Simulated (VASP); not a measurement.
# Gap, carriers and strain in Ca2Ge, part 9 of 9

Wanted: where the band edges of Ca2Ge lie, how heavy the carriers are and how strain moves the gap. The start is a computed cell from the Materials Project.

VASP 6.6.1, plane waves and PAW; the level of theory is named at each step.

So far, least gap on mesh and path (eV): step 3 (bands on a dense mesh) 0.545; step 8 (bands on the mesh of the strain series) 0.545; step 10 (bands of the strained cell, strain hydrostatic -0.5 %) 0.526; step 12 (bands of the strained cell, strain hydrostatic 0.5 %) 0.563; step 16 (bands of the strained cell, strain along x 0.5 %) 0.531.

### 19. Bands with HSE06, ENCUT 410

This step: HSE06; plane waves and PAW (Ca_sv, Ge_d) (VASP 6.6.1).

A quarter of screened exact exchange corrects much of the semilocal gap error; its cost forces a coarser mesh.

Input file INCAR:

```
SYSTEM = Ca2Ge
PREC = Accurate
ENCUT = 410
EDIFF = 1E-06
NELM = 100
ISMEAR = 0
SIGMA = 0.02
LREAL = .FALSE.
ALGO = Normal
LHFCALC = .TRUE.
AEXX = 0.25
GGA = PE
HFSCREEN = 0.2
LASPH = .TRUE.
NBANDS = 23
PRECFOCK = Fast
LORBIT = 11
LWAVE = .FALSE.
LCHARG = .FALSE.
KPAR = 4
ISIF = 2
```

Input file POSCAR:

```
Ca2Ge
1.0
    0.0000000000      3.5937050000      3.5937050000
    3.5937050000      0.0000000000      3.5937050000
    3.5937050000      3.5937050000      0.0000000000
Ca Ge
2 1
Direct
    0.7500000000      0.7500000000      0.7500000000
    0.2500000000      0.2500000000      0.2500000000
    0.0000000000      0.0000000000      0.0000000000
```

Input file KPOINTS:

```
Automatic mesh
0
Gamma
4 4 4
0 0 0
```

Input file KPOINTS_OPT:

```
Line mode
8
Line-mode
Reciprocal
  0.00000000   0.00000000   0.00000000 GAMMA
  0.50000000   0.00000000   0.50000000 X

  0.50000000   0.00000000   0.50000000 X
  0.50000000   0.25000000   0.75000000 W

  0.50000000   0.25000000   0.75000000 W
  0.37500000   0.37500000   0.75000000 K

  0.37500000   0.37500000   0.75000000 K
  0.00000000   0.00000000   0.00000000 GAMMA

  0.00000000   0.00000000   0.00000000 GAMMA
  0.50000000   0.50000000   0.50000000 L

  0.50000000   0.50000000   0.50000000 L
  0.62500000   0.25000000   0.62500000 U

  0.62500000   0.25000000   0.62500000 U
  0.50000000   0.25000000   0.75000000 W

  0.50000000   0.25000000   0.75000000 W
  0.50000000   0.50000000   0.50000000 L

  0.50000000   0.50000000   0.50000000 L
  0.37500000   0.37500000   0.75000000 K

  0.62500000   0.25000000   0.62500000 U
  0.50000000   0.00000000   0.50000000 X
```

The projector-augmented-wave data sets are Ca_sv and Ge_d (LDA family, release 64).

The run starts from files that an earlier step left in the folder.

Run with:

```console
mpirun -np 4 vasp_std
```

Output:

```text
[banner, memory and clock lines left out]
running    4 mpi-ranks, on    1 nodes
[...]
[... a notice as in an earlier step ...]

 LDA part: xc-table for (Slater+PW92), standard interpolation
 found WAVECAR, reading the header
 POSCAR, INCAR and KPOINTS ok, starting setup
[...]
reading WAVECAR
 the WAVECAR file was read successfully
 initial charge from wavefunction
 entering main loop
       N       E                     dE             d eps       ncg     rms          rms(c)
DAV:   1    -0.109265159073E+02   -0.10927E+02   -0.11222E+00   431   0.130E+01    0.815E-01
DAV:   2    -0.109278416450E+02   -0.13257E-02   -0.60269E-02   466   0.253E+00    0.595E-01
DAV:   3    -0.109240363782E+02    0.38053E-02   -0.13422E-02   459   0.120E+00    0.395E-01
DAV:   4    -0.109238857102E+02    0.15067E-03   -0.36070E-03   644   0.388E-01    0.266E-01
[...]
DAV:   8    -0.109237590840E+02    0.55199E-05   -0.40907E-06   442   0.156E-02    0.326E-02
DAV:   9    -0.109237573610E+02    0.17230E-05   -0.10782E-06   347   0.884E-03    0.194E-02
DAV:  10    -0.109237568453E+02    0.51576E-06   -0.57321E-07   317   0.650E-03
   1 F= -.10923757E+02 E0= -.10923757E+02  d E =-.343748E-14
 Start KPOINTS_OPT (optional k-point list driver)
k-point batch [1-8\80]
       N       E                     dE             ncg
DAV:   1    -0.242353736711E+04   -0.55446E+04      424
DAV:   2    -0.501980628776E+04   -0.25963E+04      375
DAV:   3    -0.530222362088E+04   -0.28242E+03      464
DAV:   4    -0.533572844061E+04   -0.33505E+02      689
[...]
DAV:   8    -0.533734545818E+04   -0.63628E-04      605
DAV:   9    -0.533734546132E+04   -0.31340E-05      389
DAV:  10    -0.533734546142E+04   -0.10355E-06      303
k-point batch [9-16\80]
|                     _     ____    _    _    _____     _                     |
|                    | |   |  _ \  | |  | |  / ____|   | |                    |
|                    | |   | |_) | | |  | | | |  __    | |                    |
|                    |_|   |  _ <  | |  | | | | |_ |   |_|                    |
|                     _    | |_) | | |__| | | |__| |    _                     |
|                    (_)   |____/   \____/   \_____|   (_)                    |
|                                                                             |
|                                                                             |
|     internal error in CHECK_GEN_LAYOUT: G-vectors changed at ik:13 old:     |
|     1742 new: 1741                                                          |
|                                                                             |
|     If you are not a developer, you should not encounter this problem.      |
|     Please submit a bug report.                                             |
|                                                                             |

|                     _     ____    _    _    _____     _                     |
|                    | |   |  _ \  | |  | |  / ____|   | |                    |
|                    | |   | |_) | | |  | | | |  __    | |                    |
|                    |_|   |  _ <  | |  | | | | |_ |   |_|                    |
|                     _    | |_) | | |__| | | |__| |    _                     |
|                    (_)   |____/   \____/   \_____|   (_)                    |
|                                                                             |
|                                                                             |
|     internal error in CHECK_GEN_LAYOUT: G-vectors changed at ik:13 old:     |
|     1742 new: 1741                                                          |
|                                                                             |
|     If you are not a developer, you should not encounter this problem.      |
|     Please submit a bug report.                                             |
|                                                                             |

|                     _     ____    _    _    _____     _                     |
|                    | |   |  _ \  | |  | |  / ____|   | |                    |
|                    | |   | |_) | | |  | | | |  __    | |                    |
|                    |_|   |  _ <  | |  | | | | |_ |   |_|                    |
|                     _    | |_) | | |__| | | |__| |    _                     |
|                    (_)   |____/   \____/   \_____|   (_)                    |
|                                                                             |
|                                                                             |
|     internal error in CHECK_GEN_LAYOUT: G-vectors changed at ik:13 old:     |
|     1742 new: 1741                                                          |
|                                                                             |
|     If you are not a developer, you should not encounter this problem.      |
|     Please submit a bug report.                                             |
|                                                                             |

|                     _     ____    _    _    _____     _                     |
|                    | |   |  _ \  | |  | |  / ____|   | |                    |
|                    | |   | |_) | | |  | | | |  __    | |                    |
|                    |_|   |  _ <  | |  | | | | |_ |   |_|                    |
|                     _    | |_) | | |__| | | |__| |    _                     |
|                    (_)   |____/   \____/   \_____|   (_)                    |
|                                                                             |
|                                                                             |
|     internal error in CHECK_GEN_LAYOUT: G-vectors changed at ik:13 old:     |
|     1742 new: 1741                                                          |
|                                                                             |
|     If you are not a developer, you should not encounter this problem.      |
|     Please submit a bug report.                                             |
|                                                                             |

1
1
1
1
```

Elapsed: 11 min, on 4 MPI ranks of AMD EPYC 7R43, shared host.

The run ended with an error.

VASP's message: “internal error in CHECK_GEN_LAYOUT: G-vectors changed at ik:13 old: 1742 new: 1741”. No number of this run is used.

### 20. Orbitals for bands with HSE06, ENCUT 417

Against the failed run before it, this one has the cutoff, the threshold and the exact exchange changed.

This step: PBE; plane waves and PAW (Ca_sv, Ge_d) (VASP 6.6.1).

Input file INCAR:

```
SYSTEM = Ca2Ge
PREC = Accurate
ENCUT = 417
EDIFF = 1E-05
NELM = 100
ISMEAR = 0
SIGMA = 0.02
LREAL = .FALSE.
ALGO = Normal
GGA = PE
NBANDS = 23
LORBIT = 11
LWAVE = .TRUE.
LCHARG = .FALSE.
KPAR = 4
```

POSCAR is that of step 19.

KPOINTS is that of step 19.

Run with:

```console
mpirun -np 4 vasp_std
```

Output:

```text
[banner, memory and clock lines left out]
running    4 mpi-ranks, on    1 nodes
[...]
[... a notice as in an earlier step ...]

 LDA part: xc-table for (Slater+PW92), standard interpolation
 POSCAR, INCAR and KPOINTS ok, starting setup
[...]
entering main loop
       N       E                     dE             d eps       ncg     rms          rms(c)
DAV:   1     0.302218531671E+03    0.30222E+03   -0.15444E+04   403   0.212E+03
DAV:   2     0.238886394158E+02   -0.27833E+03   -0.27147E+03   368   0.587E+02
DAV:   3    -0.608278608909E+01   -0.29971E+02   -0.29829E+02   452   0.141E+02
DAV:   4    -0.106124876568E+02   -0.45297E+01   -0.45129E+01   729   0.388E+01
[...]
DAV:  10    -0.100993103252E+02   -0.63898E-04   -0.14120E-03   523   0.226E-01    0.287E-02
DAV:  11    -0.100993095306E+02    0.79466E-06   -0.22459E-04   482   0.962E-02    0.135E-02
DAV:  12    -0.100993083694E+02    0.11611E-05   -0.25980E-05   434   0.547E-02
   1 F= -.10099308E+02 E0= -.10099308E+02  d E =-.402271E-31
 writing wavefunctions
```

The job ended after 15 s (4 MPI ranks; peak memory 0.68 GiB; 55 s of CPU time).

Parts of OUTCAR (step 20):

```text
  Total        0.0890785      0.0890785      0.0890785      0.0000000      0.0000000     -0.0000000
  in kB        1.5375395      1.5375395      1.5375395      0.0000000      0.0000000     -0.0000000
  external PRESSURE =       1.5375395 kB  Pullay stress =       0.0000000 kB

 POSITION                                       TOTAL-FORCE (eV/Angst)
 -----------------------------------------------------------------------------------
      5.39056      5.39056      5.39056        -0.000000     -0.000000      0.000000
      1.79685      1.79685      1.79685         0.000000      0.000000      0.000000
      0.00000      0.00000      0.00000        -0.000000     -0.000000     -0.000000
 -----------------------------------------------------------------------------------
    total drift:                                0.000000      0.000000      0.000000

  FREE ENERGIE OF THE ION-ELECTRON SYSTEM (eV)
  ---------------------------------------------------
  free  energy   TOTEN  =       -10.0993083694 eV

  energy  without entropy=      -10.0993083694  energy(sigma->0) =      -10.09930837

[... 1 part as in an earlier step ...]

[... 2 further parts left out ...]
[key lines of the parts left out:]
E-fermi :   2.4182
```

Numbers from this step:

* pressure: 0.1538 GPa
* gap on the k-mesh: 0.5594 eV
* least direct gap on the k-mesh: 0.5594 eV

The run ends at a pressure of 0.15 GPa.

### 21. Bands with HSE06, ENCUT 417

This step: HSE06; plane waves and PAW (Ca_sv, Ge_d) (VASP 6.6.1).

Input file INCAR:

```
SYSTEM = Ca2Ge
PREC = Accurate
ENCUT = 417
EDIFF = 1E-06
NELM = 100
ISMEAR = 0
SIGMA = 0.02
LREAL = .FALSE.
ALGO = Normal
LHFCALC = .TRUE.
AEXX = 0.25
GGA = PE
HFSCREEN = 0.2
LASPH = .TRUE.
NBANDS = 23
PRECFOCK = Fast
LORBIT = 11
LWAVE = .FALSE.
LCHARG = .FALSE.
KPAR = 4
ISIF = 2
```

POSCAR is that of step 20.

KPOINTS is that of step 20.

KPOINTS_OPT is that of step 19.

The WAVECAR or CHGCAR of an earlier step is read.

Run with:

```console
mpirun -np 4 vasp_std
```

Output:

```text
[... set-up lines as in an earlier step ...]
 entering main loop
       N       E                     dE             d eps       ncg     rms          rms(c)
DAV:   1    -0.109266624380E+02   -0.10927E+02   -0.11222E+00   431   0.130E+01    0.814E-01
DAV:   2    -0.109280081624E+02   -0.13457E-02   -0.60365E-02   466   0.253E+00    0.595E-01
DAV:   3    -0.109242078947E+02    0.38003E-02   -0.13426E-02   459   0.120E+00    0.395E-01
DAV:   4    -0.109240587833E+02    0.14911E-03   -0.36065E-03   651   0.388E-01    0.266E-01
[...]
DAV:   8    -0.109239333786E+02    0.55885E-05   -0.41011E-06   427   0.157E-02    0.326E-02
DAV:   9    -0.109239316383E+02    0.17403E-05   -0.11150E-06   363   0.891E-03    0.194E-02
DAV:  10    -0.109239311222E+02    0.51617E-06   -0.56417E-07   324   0.651E-03
   1 F= -.10923931E+02 E0= -.10923931E+02  d E =-.343566E-14
 Start KPOINTS_OPT (optional k-point list driver)
k-point batch [1-8\80]
       N       E                     dE             ncg
DAV:   1    -0.244896420476E+04   -0.57772E+04      417
DAV:   2    -0.502745201991E+04   -0.25785E+04      368
DAV:   3    -0.529602876742E+04   -0.26858E+03      431
DAV:   4    -0.533574045785E+04   -0.39712E+02      722
[...]
DAV:   8    -0.533746039072E+04   -0.51604E-04      597
DAV:   9    -0.533746039314E+04   -0.24142E-05      382
DAV:  10    -0.533746039325E+04   -0.10864E-06      303
k-point batch [9-16\80]
 -----------------------------------------------------------------------------
|                     _     ____    _    _    _____     _                     |
|                    | |   |  _ \  | |  | |  / ____|   | |                    |
|                    | |   | |_) | | |  | | | |  __    | |                    |
|                    |_|   |  _ <  | |  | | | | |_ |   |_|                    |
|                     _    | |_) | | |__| | | |__| |    _                     |
|                    (_)   |____/   \____/   \_____|   (_)                    |
|                                                                             |
|                                                                             |
|     internal error in CHECK_GEN_LAYOUT: G-vectors changed at ik:11 old:     |
|     1774 new: 1773                                                          |
|                                                                             |
|     If you are not a developer, you should not encounter this problem.      |
|     Please submit a bug report.                                             |
|                                                                             |
 -----------------------------------------------------------------------------

 -----------------------------------------------------------------------------
|                     _     ____    _    _    _____     _                     |
[...]
|                    |_|   |  _ <  | |  | | | | |_ |   |_|                    |
|                     _    | |_) | | |__| | | |__| |    _                     |
|                    (_)   |____/   \____/   \_____|   (_)                    |
|                                                                             |
|                                                                             |
|     internal error in CHECK_GEN_LAYOUT: G-vectors changed at ik:11 old:     |
|     1774 new: 1773                                                          |
|                                                                             |
|     If you are not a developer, you should not encounter this problem.      |
|     Please submit a bug report.                                             |
|                                                                             |
 -----------------------------------------------------------------------------

 -----------------------------------------------------------------------------
|                     _     ____    _    _    _____     _                     |
|                    | |   |  _ \  | |  | |  / ____|   | |                    |
|                    | |   | |_) | | |  | | | |  __    | |                    |
|                    |_|   |  _ <  | |  | | | | |_ |   |_|                    |
|                     _    | |_) | | |__| | | |__| |    _                     |
|                    (_)   |____/   \____/   \_____|   (_)                    |
|                                                                             |
|                                                                             |
|     internal error in CHECK_GEN_LAYOUT: G-vectors changed at ik:11 old:     |
|     1774 new: 1773                                                          |
|                                                                             |
|     If you are not a developer, you should not encounter this problem.      |
|     Please submit a bug report.                                             |
|                                                                             |
 -----------------------------------------------------------------------------

 -----------------------------------------------------------------------------
|                     _     ____    _    _    _____     _                     |
|                    | |   |  _ \  | |  | |  / ____|   | |                    |
|                    | |   | |_) | | |  | | | |  __    | |                    |
|                    |_|   |  _ <  | |  | | | | |_ |   |_|                    |
|                     _    | |_) | | |__| | | |__| |    _                     |
|                    (_)   |____/   \____/   \_____|   (_)                    |
|                                                                             |
|                                                                             |
|     internal error in CHECK_GEN_LAYOUT: G-vectors changed at ik:11 old:     |
|     1774 new: 1773                                                          |
|                                                                             |
|     If you are not a developer, you should not encounter this problem.      |
|     Please submit a bug report.                                             |
|                                                                             |
 -----------------------------------------------------------------------------

1
1
1
1
```

Elapsed: 12 min, on 4 MPI ranks.

The run ended with an error.

VASP's message: “internal error in CHECK_GEN_LAYOUT: G-vectors changed at ik:11 old: 1774 new: 1773”. No number of this run is used.

### 22. Outcome

```yaml
gap_lda: 0.545 eV
gap_with_spin_orbit_coupling: 0.512 eV
electron_masses_over_edge_bands_and_x_y_z_with_spin_orbit_coupling: 0.37 to 0.52 electron masses
hole_masses_over_edge_bands_and_x_y_z_with_spin_orbit_coupling: 0.36 to 3.1 electron masses
mean_electronic_dielectric_constant: 12.9
```

In this Fm-3m structure, which need not be the stable phase, the LDA gap is 0.55 eV and direct. Spin-orbit coupling changes the gap by -0.03 eV. The two step lengths give masses within 2 % of each other, so the edges are near parabolic along x, y and z; other directions were not tested. The strain series leaves spin-orbit coupling out, which changes how the degenerate top splits under uniaxial strain, so those slopes would differ with it. Stretching all axes by 0.5 % moves the gap by +18 meV. Where a small direct gap sets a mass, a semilocal functional that makes the gap too small makes the mass too light; phonons, excitons and temperature are left out.

[Lines on the potential files, build, host, timing and source positions are cut from VASP's logs without a mark.]

[Logs are printed without paths, hosts, clocks, repeated set-up lines and the standing remarks that a program may print on its own settings, such as how far it seeks lower states.]

[Hosts, paths, dates, database ids (printed as entryN), source tags and the programs' standing remarks are cut or masked in the printed files.]

[In band tables of VASP the shares of atoms and orbitals are scaled to a sum of 1 inside the atoms' spheres.]
